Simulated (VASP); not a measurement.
# NbRh in VASP: reference runs

How does NbRh come out in PBE? The cell is run as given.

All numbers are computed with VASP 6.6.1; they aren't measurements. Logs are shortened: lines on timing, memory, paths and dates and some standing lists are left out, and cuts for length are marked.

**1. The cell of the first run**

The cell holds a slab with vacuum, 10 atoms: a = 2.848 Å, b = 4.889 Å, c = 24.132 Å, α = 90.00°, β = 90.00°, γ = 90.00°.

**2. Single point, PBE (the (0 0 1) slab of NbRh, cut from the database cell, not relaxed)**

INCAR

```
PREC     = Accurate       # precision mode
ENCUT    = 520            # plane-wave cutoff, eV
EDIFF    = 1E-7           # SCF threshold, eV
ISMEAR   = -1             # smearing method
SIGMA    = 0.05           # smearing width, eV
LREAL    = False          # projectors in reciprocal space
LASPH    = True           # aspherical terms in the spheres
NELM     = 100            # most SCF steps
ALGO     = Normal         # electronic algorithm
ISIF     = 2              # what is computed and relaxed
LWAVE    = False          # write WAVECAR
LCHARG   = True           # write CHGCAR
LDIPOL   = True         
IDIPOL   = 3            
DIPOL    = 0.5 0.5 0.500
GGA      = PE             # functional
LELF     = True           # ELF
LVHAR    = True         
LVACPOTAV= True         
NBANDS   = 81             # bands
```

KPOINTS

```
regular mesh
0
Gamma
  9 6 1
```

POSCAR

```
NbRh
1.0
    2.8478269900      0.0000000000      0.0000000000
    0.0000000000      4.8892236322      0.0000000000
    0.0000000000      0.0000000000     24.1318495492
Rh Nb
5 5
Direct
    0.5000000000      0.1398388091      0.3107925891
    0.5000000000      0.5100035718      0.4057532441
    0.5000000000      0.1498423809      0.5000000000
    0.5000000000      0.7896811900      0.5942467559
    0.5000000000      0.1598459527      0.6892074109
    0.0000000000      0.6272815152      0.3114534313
    0.0000000000      0.0225608657      0.4050924019
    0.0000000000      0.6498423809      0.5000000000
    0.0000000000      0.2771238961      0.5949075981
    0.0000000000      0.6724032466      0.6885465687
```

Potentials or basis: VASP PAW PBE potentials, release 64 (Rh_pv, Nb_sv).

The run is started by

```
$ cat potpaw_PBE.64/Rh_pv/POTCAR potpaw_PBE.64/Nb_sv/POTCAR > POTCAR
$ mpirun -np 1 vasp_std > vasp.out
```

OUTCAR:

```text
PREC = Accurate
   ENCUT = 520
   EDIFF = 1E-7
   ISMEAR = -1
   LREAL = False
   LASPH = True
   NELM = 100
   ISIF = 2
   GGA = PE

 ion  position               nearest neighbor table
   1  0.500  0.140  0.311-   7 2.74   7 2.74   6 2.78   6 2.78   6 2.88   6 2.88   2 2.92
   2  0.500  0.510  0.406-   6 2.74   6 2.74   8 2.77   8 2.77   7 2.78   7 2.78   3 2.88   7 2.88
                             7 2.88   1 2.92
   3  0.500  0.150  0.500-   7 2.77   7 2.77   9 2.77   9 2.77   8 2.83   8 2.83   8 2.83   8 2.83
                             4 2.88   2 2.88
   4  0.500  0.790  0.594-  10 2.74  10 2.74   8 2.77   8 2.77   9 2.78   9 2.78   3 2.88   9 2.88
                             9 2.88   5 2.92
   5  0.500  0.160  0.689-   9 2.74   9 2.74  10 2.78  10 2.78  10 2.88  10 2.88   4 2.92
   6  0.000  0.627  0.311-   2 2.74   2 2.74   1 2.78   1 2.78   1 2.88   1 2.88   7 2.97
   7  0.000  0.023  0.405-   1 2.74   1 2.74   3 2.77   3 2.77   2 2.78   2 2.78   2 2.88   2 2.88
                             8 2.93   6 2.97
   8  0.000  0.650  0.500-   2 2.77   2 2.77   4 2.77   4 2.77   3 2.83   3 2.83   3 2.83   3 2.83
                             9 2.93   7 2.93
   9  0.000  0.277  0.595-   5 2.74   5 2.74   3 2.77   3 2.77   4 2.78   4 2.78   4 2.88   4 2.88
                             8 2.93  10 2.97
  10  0.000  0.672  0.689-   4 2.74   4 2.74   5 2.78   5 2.78   5 2.88   5 2.88   9 2.97

  LATTYP: Found a simple orthorhombic cell.
 ALAT       =     2.8478269900
 B/A-ratio  =     1.7168260745
 C/A-ratio  =     8.4737765440

  Lattice vectors:

 A1 = (   2.8478269900,   0.0000000000,   0.0000000000)
 A2 = (   0.0000000000,   4.8892236322,   0.0000000000)
 A3 = (   0.0000000000,   0.0000000000,  24.1318495492)

Analysis of symmetry for initial positions (statically):
=====================================================================
 Subroutine PRICEL returns:
 Original cell was already a primitive cell.

 Routine SETGRP: Setting up the symmetry group for a
 simple orthorhombic supercell.

 Subroutine GETGRP returns: Found  4 space group operations
 (whereof  2 operations were pure point group operations)
 out of a pool of  8 trial point group operations.

The static configuration has the point symmetry C_1h.
 The point group associated with its full space group is C_2h.

Analysis of symmetry for dynamics (positions and initial velocities):
=====================================================================
 Subroutine PRICEL returns:
 Original cell was already a primitive cell.

 Routine SETGRP: Setting up the symmetry group for a
 simple orthorhombic supercell.

 Subroutine GETGRP returns: Found  4 space group operations
 (whereof  2 operations were pure point group operations)
 out of a pool of  8 trial point group operations.

The dynamic configuration has the point symmetry C_1h.
 The point group associated with its full space group is C_2h.

 Subroutine INISYM returns: Found  4 space group operations
 (whereof  2 operations are pure point group operations),
 and found     1 'primitive' translations

----------------------------------------------------------------------------------------

                                     Primitive cell

  volume of cell :     336.0037

  direct lattice vectors                    reciprocal lattice vectors
     2.847826990  0.000000000  0.000000000     0.351144927  0.000000000  0.000000000
     0.000000000  4.889223632  0.000000000     0.000000000  0.204531450  0.000000000
     0.000000000  0.000000000 24.131849549     0.000000000  0.000000000  0.041439012

  length of vectors
     2.847826990  4.889223632 24.131849549     0.351144927  0.204531450  0.041439012

  position of ions in fractional coordinates (direct lattice)
     0.500000000  0.139838809  0.310792589
     0.500000000  0.510003572  0.405753244
     0.500000000  0.149842381  0.500000000
     0.500000000  0.789681190  0.594246756
     0.500000000  0.159845953  0.689207411
     0.000000000  0.627281515  0.311453431
     0.000000000  0.022560866  0.405092402
     0.000000000  0.649842381  0.500000000
     0.000000000  0.277123896  0.594907598
     0.000000000  0.672403247  0.688546569

  ion indices of the primitive-cell ions
   primitive index   ion index
                 1           1
                 2           2
                 3           3
                 4           4
                 5           5
                 6           6
                 7           7
                 8           8
                 9           9
                10          10

----------------------------------------------------------------------------------------

 KPOINTS: regular mesh

Automatic generation of k-mesh.
 Grid dimensions read from file:
 generate k-points for:    9    6    1

 Generating k-lattice:

  Cartesian coordinates                     Fractional coordinates (reciprocal lattice)
     0.039016103  0.000000000  0.000000000     0.111111111  0.000000000  0.000000000
     0.000000000  0.034088575  0.000000000     0.000000000  0.166666667  0.000000000
     0.000000000  0.000000000  0.041439012     0.000000000  0.000000000  1.000000000

  Length of vectors
     0.039016103  0.034088575  0.041439012

  Shift w.r.t. Gamma in fractional coordinates (k-lattice)
     0.000000000  0.000000000  0.000000000

 Subroutine IBZKPT returns following result:
 ===========================================

 Found     20 irreducible k-points:

 Following reciprocal coordinates:
            Coordinates               Weight
  0.000000  0.000000  0.000000      1.000000
  0.111111  0.000000  0.000000      2.000000
  0.222222  0.000000  0.000000      2.000000
  0.333333  0.000000  0.000000      2.000000
  0.444444  0.000000  0.000000      2.000000
  0.000000  0.166667  0.000000      2.000000
[... 12 lines left out ...]
  0.333333  0.500000  0.000000      2.000000
  0.444444  0.500000  0.000000      2.000000
   k-points           NKPTS =     20   k-points in BZ     NKDIM =     20   number of bands    NBANDS=     81
   number of dos      NEDOS =    301   number of ions     NIONS =     10
   total plane-waves  NPLWV = 155520
   dimension x,y,z NGX =    24 NGY =   36 NGZ =  180
   dimension x,y,z NGXF=    48 NGYF=   72 NGZF=  360
   ions per type =               5   5
   NGX,Y,Z   is equivalent  to a cutoff of  14.01, 12.24, 12.40 a.u.
   NGXF,Y,Z  is equivalent  to a cutoff of  28.02, 24.48, 24.80 a.u.
 SYSTEM =  unknown system
   PREC   = accura    normal or accurate (medium, high low for compatibility)
   ISTART =      0    job   : 0-new  1-cont  2-samecut
   ICHARG =      2    charge: 1-file 2-atom 10-const
   ISPIN  =      1    spin polarized calculation?
   LNONCOLLINEAR =      F non collinear calculations
   LSORBIT =      F    spin-orbit coupling
   LASPH  =      T    aspherical Exc in radial PAW
   ENCUT  =  520.0 eV  38.22 Ry    6.18 a.u.   5.30  9.09 44.87*2*pi/ulx,y,z
   NELM   =    100;   NELMIN=  2; NELMDL= -5     # of ELM steps
   EDIFF  = 0.1E-06   stopping-criterion for ELM
   LREAL  =      F    real-space projection
   EDIFFG = 0.1E-05   stopping-criterion for IOM
   NSW    =      0    number of steps for IOM
   IBRION =     -1    ionic relax: 0-MD 1-quasi-New 2-CG
   NFREE  =      0    steps in history (QN), initial steepest desc. (CG)
   ISIF   =      2    stress and relaxation
   ISYM   =      2    0-nonsym 1-usesym 2-fastsym
   POTIM  = 0.5000    time-step for ionic-motion
   TEBEG  =    0.0;   TEEND  =   0.0 temperature during run
   PSTRESS=    0.0 pullay stress
   NELECT =     140.0000    total number of electrons
   NUPDOWN=      -1.0000    fix difference up-down
   EMIN   =  10.00;   EMAX   =-10.00  energy-range for DOS
   EFERMI =   0.00;   METHOD = LEGACY
   ISMEAR =    -1;   SIGMA  =   0.05  broadening in eV -4-tet -1-fermi 0-gaus
   EFERMI_NEDOS =   21; number of points for ismear=-14 and -15
   IALGO  =     38    algorithm
   IMIX   =      4    mixing-type and parameters
     AMIX     =   0.40;   BMIX     =  1.00
     AMIX_MAG =   1.60;   BMIX_MAG =  1.00
  volume/ion in A,a.u.               =      33.60       226.75
  Fermi-wavevector in a.u.,A,eV,Ry     =   1.222746  2.310654 20.342166  1.495107
  Thomas-Fermi vector in A             =   2.357881
   LORBIT       =      0    0 simple, 1 ext, 2 COOP (PROOUT), +10 PAW based schemes
   GGA     = PE    functional components
   LHFCALC =     F    Hartree Fock is set to
   AEXX    =    0.0000 exact exchange contribution
   IVDW    =     0    specifies the selected vdW correction
   LEPSILON=     F    determine dielectric tensor
   LRPA    =     F    only Hartree local field effects (RPA)
 non-spin polarized calculation
  energy-cutoff  :      520.00
  volume of cell :      336.00
 maximum number of plane-waves:      9112
 NGX is ok and might be reduce to    24
   NGX = 11   NGY = 19   NGZ = 89

 dipolmoment           0.000000      0.000000      0.000000 electrons x Angstroem

 number of electron     139.9999991 magnetization

 dipolmoment           0.000000      0.000000     -0.000002 electrons x Angstroem

 Free energy of the ion-electron system (eV)
  ---------------------------------------------------
  ext. energy  EPLUGINS =         0.00000000
  ---------------------------------------------------
  free energy    TOTEN  =       -87.78861931 eV

  energy without entropy =      -87.68841909  energy(sigma->0) =      -87.73851920

 E-fermi :   3.2753     XC(G=0):  -7.0547

 val. band max:        3.2735125888   @ k =   0.3333   0.5000   0.0000
 cond. band min:       3.2872454307   @ k =   0.4444   0.1667   0.0000
 fundamental gap:      0.0137328419
 Fermi energy:         3.2752571162

 k-point     1 :       0.0000    0.0000    0.0000
  band No.  band energies     occupation
      1     -51.9305      2.00000
      2     -51.9305      2.00000
      3     -51.7884      2.00000
      4     -51.7851      2.00000
      5     -51.5986      2.00000
      6     -43.2910      2.00000
[... 1669 lines left out ...]
     80       5.9690      0.00000
     81       5.9967      0.00000

------------------------ aborting loop because EDIFF is reached ----------------------------------------

  FORCE on cell =-STRESS in cart. coord.  units (eV):
  Direction    XX          YY          ZZ          XY          YZ          ZX
  --------------------------------------------------------------------------------------
  -------------------------------------------------------------------------------------
  Total       -5.4969261     -7.5447379     -3.4623374      0.0000000      1.7017906      0.0000000
  in kB      -26.2111678    -35.9758137    -16.5095737      0.0000000      8.1147024      0.0000000
  external PRESSURE =     -26.2321850 kB  Pullay stress =       0.0000000 kB

 VOLUME and BASIS-vectors are now :
 -----------------------------------------------------------------------------
  energy-cutoff  :      520.00
  volume of cell :      336.00
      direct lattice vectors                 reciprocal lattice vectors
     2.847826990  0.000000000  0.000000000     0.351144927  0.000000000  0.000000000
     0.000000000  4.889223632  0.000000000     0.000000000  0.204531450  0.000000000
     0.000000000  0.000000000 24.131849549     0.000000000  0.000000000  0.041439012

 POSITION                                       TOTAL-FORCE (eV/Angst)
 -----------------------------------------------------------------------------------
      1.42391      0.68370      7.50000         0.000000     -0.247328      0.279842
      1.42391      2.49352      9.79158         0.000000      0.173297     -0.476623
      1.42391      0.73261     12.06592         0.000000      0.000000     -0.000000
      1.42391      3.86093     14.34027         0.000000     -0.173297      0.476623
      1.42391      0.78152     16.63185         0.000000      0.247328     -0.279842
      0.00000      3.06692      7.51595         0.000000      0.004454      0.451525
      0.00000      0.11031      9.77563         0.000000     -0.059434     -0.245468
      0.00000      3.17722     12.06592         0.000000      0.000000     -0.000000
      0.00000      1.35492     14.35622         0.000000      0.059434      0.245468
      0.00000      3.28753     16.61590         0.000000     -0.004454     -0.451525
 -----------------------------------------------------------------------------------
    total drift:                                0.000000      0.000024     -0.000329

  FREE ENERGIE OF THE ION-ELECTRON SYSTEM (eV)
  ---------------------------------------------------
  free  energy   TOTEN  =       -87.7886193108 eV

  energy  without entropy=      -87.6884190929  energy(sigma->0) =      -87.73851920

 vacuum level on the upper side and lower side of the slab         7.723         7.723
```

It took 21 min on 1 thread of Intel Xeon Platinum 8375C at 2.90GHz (Ice Lake), shared host; peak memory 0.64 GiB.

What came out:

```yaml
Free_energy: -87.7886 eV
Largest_force: 0.507 eV/Å
Band_gap_on_the_k_mesh: none (metal or under the smearing width)
Work_function_of_the_upper_face: 4.45 eV
Work_function_of_the_lower_face: 4.45 eV
```

Forces in eV/Å, atoms in the order of the input:
```
Rh   0.000 -0.247  0.280
Rh   0.000  0.173 -0.477
Rh   0.000  0.000  0.000
Rh   0.000 -0.173  0.477
Rh   0.000  0.247 -0.280
Nb   0.000  0.004  0.452
Nb   0.000 -0.059 -0.245
Nb   0.000  0.000  0.000
Nb   0.000  0.059  0.245
Nb   0.000 -0.004 -0.452
```
